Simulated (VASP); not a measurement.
# YZn (Pm-3m) in VASP: a series of runs, part 2 of 2

VASP 6.6.1. The steps go on from the part before.

## Step 3: Relaxation of the atoms, r2SCAN

This run uses another cell than the first one, of 22.64 Å³/atom.

Input file POSCAR:

```
YZn
1.0
    3.5642925300      0.0000000000      0.0000000000
    0.0000000000      3.5642925300      0.0000000000
    0.0000000000      0.0000000000      3.5642925300
Y Zn
1 1
Direct
    0.0000000000      0.0000000000      0.0000000000
    0.5000000000      0.5000000000      0.5000000000
```

Input file INCAR.step1:

```
PREC     = Accurate       # precision mode
ENCUT    = 520            # plane-wave cutoff, eV
ISMEAR   = -1             # smearing method
SIGMA    = 0.1            # smearing width, eV
LREAL    = F              # projectors in reciprocal space
LASPH    = T              # aspherical terms in the spheres
NELM     = 60             # most SCF steps
GGA      = PE             # functional
ALGO     = Normal         # electronic algorithm
EDIFF    = 1E-4           # SCF threshold, eV
LWAVE    = T              # write WAVECAR
LCHARG   = F              # write CHGCAR
```

Input file INCAR.step2:

```
PREC     = Accurate       # precision mode
ENCUT    = 520            # plane-wave cutoff, eV
EDIFF    = 1E-6           # SCF threshold, eV
ISMEAR   = -1             # smearing method
SIGMA    = 0.1            # smearing width, eV
LREAL    = F              # projectors in reciprocal space
LASPH    = T              # aspherical terms in the spheres
NELM     = 60             # most SCF steps
ALGO     = Normal         # electronic algorithm
ISIF     = 2              # what is computed and relaxed
LWAVE    = F              # write WAVECAR
LCHARG   = F              # write CHGCAR
METAGGA  = R2SCAN         # meta-GGA
LMIXTAU  = T            
IBRION   = 2              # ionic algorithm
NSW      = 50             # ionic steps
EDIFFG   = -0.01          # ionic threshold
ISTART   = 1
```

Input file KPOINTS:

```
Automatic mesh
0
Gamma
  9 9 9
```

Potentials or basis: VASP PAW PBE potentials, release 64 (Y_sv, Zn).

On the command line:

```
> cat potpaw_PBE.64/Y_sv/POTCAR potpaw_PBE.64/Zn/POTCAR > POTCAR
> cp INCAR.step1 INCAR
> mpirun -np 1 vasp_std > vasp.out
> cp INCAR.step2 INCAR
> mpirun -np 1 vasp_std > vasp.out
```

OUTCAR:

```text
PREC = Accurate
   ENCUT = 520
   EDIFF = 1E-6
   ISMEAR = -1
   LREAL = F
   LASPH = T
   NELM = 60
   ISIF = 2
   METAGGA = R2SCAN
   IBRION = 2
   NSW = 50
   EDIFFG = -0.01
   ISTART = 1

 ion  position               nearest neighbor table
   1  0.000  0.000  0.000-   2 3.09   2 3.09   2 3.09   2 3.09   2 3.09   2 3.09   2 3.09   2 3.09

   2  0.500  0.500  0.500-   1 3.09   1 3.09   1 3.09   1 3.09   1 3.09   1 3.09   1 3.09   1 3.09

  LATTYP: Found a simple cubic cell.
 ALAT       =     3.5642925300

  Lattice vectors:

 A1 = (   3.5642925300,   0.0000000000,   0.0000000000)
 A2 = (   0.0000000000,   3.5642925300,   0.0000000000)
 A3 = (   0.0000000000,   0.0000000000,   3.5642925300)

Analysis of symmetry for initial positions (statically):
=====================================================================
 Subroutine PRICEL returns:
 Original cell was already a primitive cell.

 Routine SETGRP: Setting up the symmetry group for a
 simple cubic supercell.

 Subroutine GETGRP returns: Found 48 space group operations
 (whereof 48 operations were pure point group operations)
 out of a pool of 48 trial point group operations.

The static configuration has the point symmetry O_h .

Analysis of symmetry for dynamics (positions and initial velocities):
=====================================================================
 Subroutine PRICEL returns:
 Original cell was already a primitive cell.

 Routine SETGRP: Setting up the symmetry group for a
 simple cubic supercell.

 Subroutine GETGRP returns: Found 48 space group operations
 (whereof 48 operations were pure point group operations)
 out of a pool of 48 trial point group operations.

The dynamic configuration has the point symmetry O_h .

 Subroutine INISYM returns: Found 48 space group operations
 (whereof 48 operations are pure point group operations),
 and found     1 'primitive' translations

----------------------------------------------------------------------------------------
[... 118 lines left out ...]
   METAGGA = R2SCAN    functional components
   LHFCALC =     F    Hartree Fock is set to
   AEXX    =    0.0000 exact exchange contribution
   IVDW    =     0    specifies the selected vdW correction
   LEPSILON=     F    determine dielectric tensor
   LRPA    =     F    only Hartree local field effects (RPA)
 conjugate gradient relaxation of ions
 non-spin polarized calculation
  energy-cutoff  :      520.00
  volume of cell :       45.28
 maximum number of plane-waves:      1237
 NGX is ok and might be reduce to    28
   NGX = 13   NGY = 13   NGZ = 13

 number of electron      23.0000000 magnetization

 Free energy of the ion-electron system (eV)
  ---------------------------------------------------
  ext. energy  EPLUGINS =         0.00000000
  ---------------------------------------------------
  free energy    TOTEN  =       -30.01994805 eV

  energy without entropy =      -29.96741959  energy(sigma->0) =      -29.99368382

 E-fermi :   3.2277     XC(G=0): -11.1857

 val. band max:        3.2164714340   @ k =   0.4444   0.3333   0.0000
 cond. band min:       3.2306332355   @ k =   0.1111   0.0000   0.0000
 fundamental gap:      0.0141618015
 Fermi energy:         3.2276777335

 k-point     1 :       0.0000    0.0000    0.0000
  band No.  band energies     occupation
      1     -41.0820      2.00000
      2     -20.2708      2.00000
      3     -20.2708      2.00000
      4     -20.2708      2.00000
      5      -4.2102      2.00000
      6      -4.1668      2.00000
      7      -4.1668      2.00000
      8      -3.9441      2.00000
      9      -3.9441      2.00000
     10      -3.9441      2.00000
     11       3.3134      0.59601
     12       3.3134      0.59601
     13       7.8198      0.00000
     14       7.8198      0.00000
[... 401 lines left out ...]
      2     -20.5659      2.00000
      3     -20.4831      2.00000
      4     -20.2537      2.00000
      5      -4.1134      2.00000
      6      -4.0620      2.00000
      7      -4.0238      2.00000
      8      -4.0109      2.00000
      9      -3.8648      2.00000
     10      -1.0076      2.00000
     11       1.6874      2.00000
     12       2.9545      1.87772
     13       4.5492      0.00000
     14       5.9906      0.00000
     15       6.4590      0.00000

 [... further k-points ...]
[... 5 lines left out ...]
  --------------------------------------------------------------------------------------
  -------------------------------------------------------------------------------------
  Total        0.0110530      0.0110530      0.0110530      0.0000000      0.0000000     -0.0000000
  in kB        0.3910855      0.3910855      0.3910855      0.0000000      0.0000000     -0.0000000
  external PRESSURE =       0.3910855 kB  Pullay stress =       0.0000000 kB

 VOLUME and BASIS-vectors are now :
 -----------------------------------------------------------------------------
  energy-cutoff  :      520.00
  volume of cell :       45.28
      direct lattice vectors                 reciprocal lattice vectors
     3.564292530  0.000000000  0.000000000     0.280560586  0.000000000  0.000000000
     0.000000000  3.564292530  0.000000000     0.000000000  0.280560586  0.000000000
     0.000000000  0.000000000  3.564292530     0.000000000  0.000000000  0.280560586

 POSITION                                       TOTAL-FORCE (eV/Angst)
 -----------------------------------------------------------------------------------
      0.00000      0.00000      0.00000         0.000000      0.000000      0.000000
      1.78215      1.78215      1.78215         0.000000      0.000000      0.000000
 -----------------------------------------------------------------------------------
    total drift:                                0.000000      0.000000      0.000000

  FREE ENERGIE OF THE ION-ELECTRON SYSTEM (eV)
  ---------------------------------------------------
  free  energy   TOTEN  =       -30.0199480453 eV

  energy  without entropy=      -29.9674195885  energy(sigma->0) =      -29.99368382

 reached required accuracy - stopping structural energy minimisation
```

OUTCAR.step1:

```text
PREC = Accurate
   ENCUT = 520
   ISMEAR = -1
   LREAL = F
   LASPH = T
   NELM = 60
[... 652 lines left out ...]
 -----------------------------------------------------------------------------------
      0.00000      0.00000      0.00000         0.000000      0.000000      0.000000
      1.78215      1.78215      1.78215         0.000000      0.000000      0.000000
 -----------------------------------------------------------------------------------
    total drift:                                0.000000      0.000000      0.000000

  FREE ENERGIE OF THE ION-ELECTRON SYSTEM (eV)
  ---------------------------------------------------
  free  energy   TOTEN  =        -8.3132928708 eV

  energy  without entropy=       -8.2480575219  energy(sigma->0) =       -8.28067520
```

Run time: 77 s. Hardware: 1 thread of Intel Xeon Platinum 8559C (Emerald Rapids), shared host; peak memory 0.19 GiB.

What came out:

* Free energy: -30.0199 eV
* Pressure after relaxing: 0.0 GPa
* Band gap on the k mesh: zero (an odd number of electrons rules out a gap without spin polarisation)

Final structure:
```yaml
crystal:
  lattice:
    - [3.56429, 0.00000, 0.00000]
    - [0.00000, 3.56429, 0.00000]
    - [0.00000, 0.00000, 3.56429]
  atoms:
    - { symbol: Y, position: [0.00000, 0.00000, 0.00000] }
    - { symbol: Zn, position: [0.50000, 0.50000, 0.50000] }
```

Caveat: the relaxation stopped at its first step, so nothing moved; the PAW data sets were made with another functional, which shifts forces and pressure a little.
